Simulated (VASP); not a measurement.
# NaI (I4_1/amd) in VASP: further runs

NaI is run at these levels: LDA, r2SCAN; tasks: single point.

Everything below comes from runs of VASP 6.6.1. Logs are shortened: lines on timing, memory, paths and dates and some standing lists are left out, and cuts for length are marked.

## Step 1: The cell of the first run

Symmetry: I4_1/amd, No. 141, tetragonal system. The conventional cell has a = 4.280 Å, b = 4.280 Å, c = 14.383 Å, α = 90.00°, β = 90.00°, γ = 90.00°. Within 4.0 Å of Na (site symmetry -4m2) lie 4 I at 3.03 Å. Within 4.0 Å of I (site symmetry -4m2) lie 4 Na at 3.03 Å.

## Step 2: Single point, LDA (strain hydro of -0.005)

File INCAR:

```
SYSTEM = NaI
ALGO     = Normal         ! electronic algorithm
EDIFF    = 1E-6           ! SCF threshold, eV
ENCUT    = 520            ! plane-wave cutoff, eV
GGA      = CA             ! functional
ISIF     = 2              ! what is computed and relaxed
ISMEAR   = 0              ! smearing method
LASPH    = .True.         ! aspherical terms in the spheres
LCHARG   = .False.        ! write CHGCAR
LREAL    = .False.        ! projectors in reciprocal space
LWAVE    = .False.        ! write WAVECAR
NBANDS   = 22             ! bands
NELM     = 100            ! most SCF steps
PREC     = Accurate       ! precision mode
SIGMA    = 0.01           ! smearing width, eV
```

File KPOINTS:

```
k-points
0
Gamma
  8 8 8
  0 0 0
```

File POSCAR:

```
NaI
1.0
   -2.1398586477      2.1398586477      7.1912684998
    2.1398586477     -2.1398586477      7.1912684998
    2.1398586477      2.1398586477     -7.1912684998
Na I
2 2
Direct
    0.2500000000      0.7500000000      0.5000000000
    0.5000000000      0.5000000000      0.0000000000
    0.7500000000      0.2500000000      0.5000000000
    0.0000000000      0.0000000000      0.0000000000
```

Potentials or basis: VASP PAW LDA potentials, release 64 (Na_pv, I).

Command:

```sh
$ cat potpaw_LDA.64/Na_pv/POTCAR potpaw_LDA.64/I/POTCAR > POTCAR
$ mpirun -np 1 vasp_std > vasp.out
```

OUTCAR:

```text
SYSTEM = NaI
   EDIFF = 1E-6
   ENCUT = 520
   GGA = CA
   ISIF = 2
   ISMEAR = 0
   LASPH = .True.
   LREAL = .False.
   NELM = 100
   PREC = Accurate

 ion  position               nearest neighbor table
   1  0.250  0.750  0.500-   3 3.03   3 3.03   3 3.03   3 3.03
   2  0.500  0.500  0.000-   4 3.03   4 3.03   4 3.03   4 3.03
   3  0.750  0.250  0.500-   1 3.03   1 3.03   1 3.03   1 3.03
   4  0.000  0.000  0.000-   2 3.03   2 3.03   2 3.03   2 3.03

  LATTYP: Found a body centered tetragonal cell.
 ALAT       =     4.2797172954
 C/A-ratio  =     3.3606278188

  Lattice vectors:

 A1 = (  -2.1398586477,   2.1398586477,   7.1912684998)
 A2 = (   2.1398586477,  -2.1398586477,   7.1912684998)
 A3 = (   2.1398586477,   2.1398586477,  -7.1912684998)

Analysis of symmetry for initial positions (statically):
=====================================================================
 Subroutine PRICEL returns:
 Original cell was already a primitive cell.

 Routine SETGRP: Setting up the symmetry group for a
 body centered tetragonal supercell.

 Subroutine GETGRP returns: Found 16 space group operations
 (whereof  8 operations were pure point group operations)
 out of a pool of 16 trial point group operations.

The static configuration has the point symmetry D_2d.
 The point group associated with its full space group is D_4h.

Analysis of symmetry for dynamics (positions and initial velocities):
=====================================================================
 Subroutine PRICEL returns:
 Original cell was already a primitive cell.

 Routine SETGRP: Setting up the symmetry group for a
 body centered tetragonal supercell.

 Subroutine GETGRP returns: Found 16 space group operations
 (whereof  8 operations were pure point group operations)
 out of a pool of 16 trial point group operations.

The dynamic configuration has the point symmetry D_2d.
 The point group associated with its full space group is D_4h.

 Subroutine INISYM returns: Found 16 space group operations
 (whereof  8 operations are pure point group operations),
 and found     1 'primitive' translations

----------------------------------------------------------------------------------------

                                     Primitive cell

  volume of cell :     131.7151

  direct lattice vectors                    reciprocal lattice vectors
    -2.139858648  2.139858648  7.191268500     0.000000000  0.233660294  0.069528763
     2.139858648 -2.139858648  7.191268500     0.233660294  0.000000000  0.069528763
     2.139858648  2.139858648 -7.191268500     0.233660294  0.233660294  0.000000000

  length of vectors
     7.802072334  7.802072334  7.802072334     0.243785524  0.243785524  0.330445556

  position of ions in fractional coordinates (direct lattice)
     0.250000000  0.750000000  0.500000000
     0.500000000  0.500000000  0.000000000
     0.750000000  0.250000000  0.500000000
     0.000000000  0.000000000  0.000000000

  ion indices of the primitive-cell ions
   primitive index   ion index
                 1           1
                 2           2
                 3           3
                 4           4

----------------------------------------------------------------------------------------

 KPOINTS: k-points

Automatic generation of k-mesh.
 Grid dimensions read from file:
 generate k-points for:    8    8    8

 Generating k-lattice:

  Cartesian coordinates                     Fractional coordinates (reciprocal lattice)
     0.000000000  0.029207537  0.008691095     0.125000000  0.000000000  0.000000000
     0.029207537  0.000000000  0.008691095     0.000000000  0.125000000  0.000000000
     0.029207537  0.029207537  0.000000000     0.000000000  0.000000000  0.125000000

  Length of vectors
     0.030473190  0.030473190  0.041305695

  Shift w.r.t. Gamma in fractional coordinates (k-lattice)
     0.000000000  0.000000000  0.000000000

 Subroutine IBZKPT returns following result:
 ===========================================

 Found     59 irreducible k-points:

 Following reciprocal coordinates:
            Coordinates               Weight
  0.000000  0.000000  0.000000      1.000000
  0.125000  0.000000  0.000000      8.000000
  0.250000  0.000000  0.000000      8.000000
  0.375000  0.000000 -0.000000      8.000000
  0.500000  0.000000  0.000000      4.000000
  0.125000  0.125000  0.000000      8.000000
[... 16 lines left out ...]
  0.250000  0.125000  0.125000     16.000000
  0.375000  0.125000  0.125000      8.000000
 [... further k-points ...]
   k-points           NKPTS =     59   k-points in BZ     NKDIM =     59   number of bands    NBANDS=     22
   number of dos      NEDOS =    301   number of ions     NIONS =      4
   total plane-waves  NPLWV = 216000
   dimension x,y,z NGX =    60 NGY =   60 NGZ =   60
   dimension x,y,z NGXF=   120 NGYF=  120 NGZF=  120
   ions per type =               2   2
   NGX,Y,Z   is equivalent  to a cutoff of  12.78, 12.78, 12.78 a.u.
   NGXF,Y,Z  is equivalent  to a cutoff of  25.57, 25.57, 25.57 a.u.
 SYSTEM =  NaI
   PREC   = accura    normal or accurate (medium, high low for compatibility)
   ISTART =      0    job   : 0-new  1-cont  2-samecut
   ICHARG =      2    charge: 1-file 2-atom 10-const
   ISPIN  =      1    spin polarized calculation?
   LNONCOLLINEAR =      F non collinear calculations
   LSORBIT =      F    spin-orbit coupling
   LASPH  =      T    aspherical Exc in radial PAW
   ENCUT  =  520.0 eV  38.22 Ry    6.18 a.u.  14.51 14.51 14.51*2*pi/ulx,y,z
   NELM   =    100;   NELMIN=  2; NELMDL= -5     # of ELM steps
   EDIFF  = 0.1E-05   stopping-criterion for ELM
   LREAL  =      F    real-space projection
   EDIFFG = 0.1E-04   stopping-criterion for IOM
   NSW    =      0    number of steps for IOM
   IBRION =     -1    ionic relax: 0-MD 1-quasi-New 2-CG
   NFREE  =      0    steps in history (QN), initial steepest desc. (CG)
   ISIF   =      2    stress and relaxation
   ISYM   =      2    0-nonsym 1-usesym 2-fastsym
   POTIM  = 0.5000    time-step for ionic-motion
   TEBEG  =    0.0;   TEEND  =   0.0 temperature during run
   PSTRESS=    0.0 pullay stress
   NELECT =      28.0000    total number of electrons
   NUPDOWN=      -1.0000    fix difference up-down
   EMIN   =  10.00;   EMAX   =-10.00  energy-range for DOS
   EFERMI =   0.00;   METHOD = LEGACY
   ISMEAR =     0;   SIGMA  =   0.01  broadening in eV -4-tet -1-fermi 0-gaus
   EFERMI_NEDOS =   21; number of points for ismear=-14 and -15
   IALGO  =     38    algorithm
   IMIX   =      4    mixing-type and parameters
     AMIX     =   0.40;   BMIX     =  1.00
     AMIX_MAG =   1.60;   BMIX_MAG =  1.00
  volume/ion in A,a.u.               =      32.93       222.21
  Fermi-wavevector in a.u.,A,eV,Ry     =   0.977047  1.846352 12.988415  0.954622
  Thomas-Fermi vector in A             =   2.107714
   LORBIT       =      0    0 simple, 1 ext, 2 COOP (PROOUT), +10 PAW based schemes
   GGA     = CA    functional components
   LHFCALC =     F    Hartree Fock is set to
   AEXX    =    0.0000 exact exchange contribution
   IVDW    =     0    specifies the selected vdW correction
   LEPSILON=     F    determine dielectric tensor
   LRPA    =     F    only Hartree local field effects (RPA)
 non-spin polarized calculation
 Gauss-broadening in eV      SIGMA  =   0.01
  energy-cutoff  :      520.00
  volume of cell :      131.72
 maximum number of plane-waves:      3576
 NGX is ok and might be reduce to    60
   NGX = 29   NGY = 29   NGZ = 29

 number of electron      28.0000002 magnetization

 Free energy of the ion-electron system (eV)
  ---------------------------------------------------
  ext. energy  EPLUGINS =         0.00000000
  ---------------------------------------------------
  free energy    TOTEN  =       -11.45138366 eV

  energy without entropy =      -11.45138366  energy(sigma->0) =      -11.45138366

 E-fermi :   1.5464     XC(G=0):  -8.1603

 val. band max:        1.4937680231   @ k =  -0.1250   0.1250   0.0000
 cond. band min:       4.0199310478   @ k =   0.0000   0.0000   0.0000
 fundamental gap:      2.5261630247
 Fermi energy:         1.5463665611

 k-point     1 :       0.0000    0.0000    0.0000
  band No.  band energies     occupation
      1     -21.6621      2.00000
      2     -21.6545      2.00000
      3     -21.6243      2.00000
      4     -21.6243      2.00000
      5     -21.6237      2.00000
      6     -21.6237      2.00000
[... 14 lines left out ...]
     21      10.4568      0.00000
     22      10.4625      0.00000

 k-point     2 :       0.1250    0.0000    0.0000
  band No.  band energies     occupation
      1     -21.6618      2.00000
      2     -21.6546      2.00000
      3     -21.6254      2.00000
      4     -21.6249      2.00000
      5     -21.6241      2.00000
      6     -21.6234      2.00000
[... 14 lines left out ...]
     21       9.7763      0.00000
     22      10.0672      0.00000

 k-point     3 :       0.2500    0.0000    0.0000
  band No.  band energies     occupation
      1     -21.6611      2.00000
      2     -21.6551      2.00000
      3     -21.6282      2.00000
      4     -21.6276      2.00000
      5     -21.6237      2.00000
      6     -21.6228      2.00000
[... 14 lines left out ...]
     21       9.5357      0.00000
     22      10.0061      0.00000

 k-point     4 :       0.3750    0.0000   -0.0000
  band No.  band energies     occupation
      1     -21.6602      2.00000
      2     -21.6557      2.00000
      3     -21.6310      2.00000
      4     -21.6303      2.00000
      5     -21.6232      2.00000
      6     -21.6222      2.00000
[... 14 lines left out ...]
     21       9.5674      0.00000
     22      10.1353      0.00000

 k-point     5 :       0.5000    0.0000    0.0000
  band No.  band energies     occupation
      1     -21.6597      2.00000
      2     -21.6560      2.00000
      3     -21.6322      2.00000
      4     -21.6313      2.00000
      5     -21.6230      2.00000
      6     -21.6220      2.00000
[... 417 lines left out ...]
 k-point    22 :       0.1250    0.1250    0.1250
  band No.  band energies     occupation
      1     -21.6603      2.00000
      2     -21.6554      2.00000
      3     -21.6273      2.00000
      4     -21.6272      2.00000
      5     -21.6267      2.00000
      6     -21.6263      2.00000
[... 14 lines left out ...]
     21       9.4727      0.00000
     22       9.6791      0.00000

 k-point    23 :       0.2500    0.1250    0.1250
  band No.  band energies     occupation
      1     -21.6595      2.00000
      2     -21.6560      2.00000
      3     -21.6297      2.00000
      4     -21.6292      2.00000
      5     -21.6265      2.00000
      6     -21.6258      2.00000
[... 14 lines left out ...]
     21       9.5621      0.00000
     22       9.6663      0.00000

 k-point    24 :       0.3750    0.1250    0.1250
  band No.  band energies     occupation
      1     -21.6590      2.00000
      2     -21.6564      2.00000
      3     -21.6308      2.00000
      4     -21.6302      2.00000
      5     -21.6263      2.00000
      6     -21.6255      2.00000
[... 14 lines left out ...]
     21       9.4963      0.00000
     22       9.9075      0.00000

 [... further k-points ...]
[... 5 lines left out ...]
  --------------------------------------------------------------------------------------
  -------------------------------------------------------------------------------------
  Total        0.3517826      0.3517826      0.0790043      0.0000000      0.0000000      0.0000000
  in kB        4.2790692      4.2790692      0.9610053      0.0000000      0.0000000      0.0000000
  external PRESSURE =       3.1730479 kB  Pullay stress =       0.0000000 kB

 VOLUME and BASIS-vectors are now :
 -----------------------------------------------------------------------------
  energy-cutoff  :      520.00
  volume of cell :      131.72
      direct lattice vectors                 reciprocal lattice vectors
    -2.139858648  2.139858648  7.191268500     0.000000000  0.233660294  0.069528763
     2.139858648 -2.139858648  7.191268500     0.233660294  0.000000000  0.069528763
     2.139858648  2.139858648 -7.191268500     0.233660294  0.233660294  0.000000000

 POSITION                                       TOTAL-FORCE (eV/Angst)
 -----------------------------------------------------------------------------------
      2.13986      0.00000      3.59563        -0.000000     -0.000000      0.000000
      0.00000      0.00000      7.19127         0.000000     -0.000000      0.000000
      0.00000      2.13986      3.59563         0.000000     -0.000000     -0.000000
      0.00000      0.00000      0.00000        -0.000000      0.000000      0.000000
 -----------------------------------------------------------------------------------
    total drift:                               -0.000000      0.000000      0.000000

  FREE ENERGIE OF THE ION-ELECTRON SYSTEM (eV)
  ---------------------------------------------------
  free  energy   TOTEN  =       -11.4513836576 eV

  energy  without entropy=      -11.4513836576  energy(sigma->0) =      -11.45138366
```

Wall time 2.8 min (1 thread of Intel Xeon 6975P-C (Granite Rapids), shared host); peak memory 0.44 GiB.

What came out:

- Free energy: -11.4514 eV
- Pressure: 0.3 GPa
- Band gap on the k mesh: 2.53 eV (least direct gap 2.56 eV)

Caveat: the cell differs from its parent crystal (strain hydro of -0.005); spin-orbit coupling is left out, which moves the levels of the heavy elements. A k mesh can miss the band edges.

(Continued in part 2 of 2.)
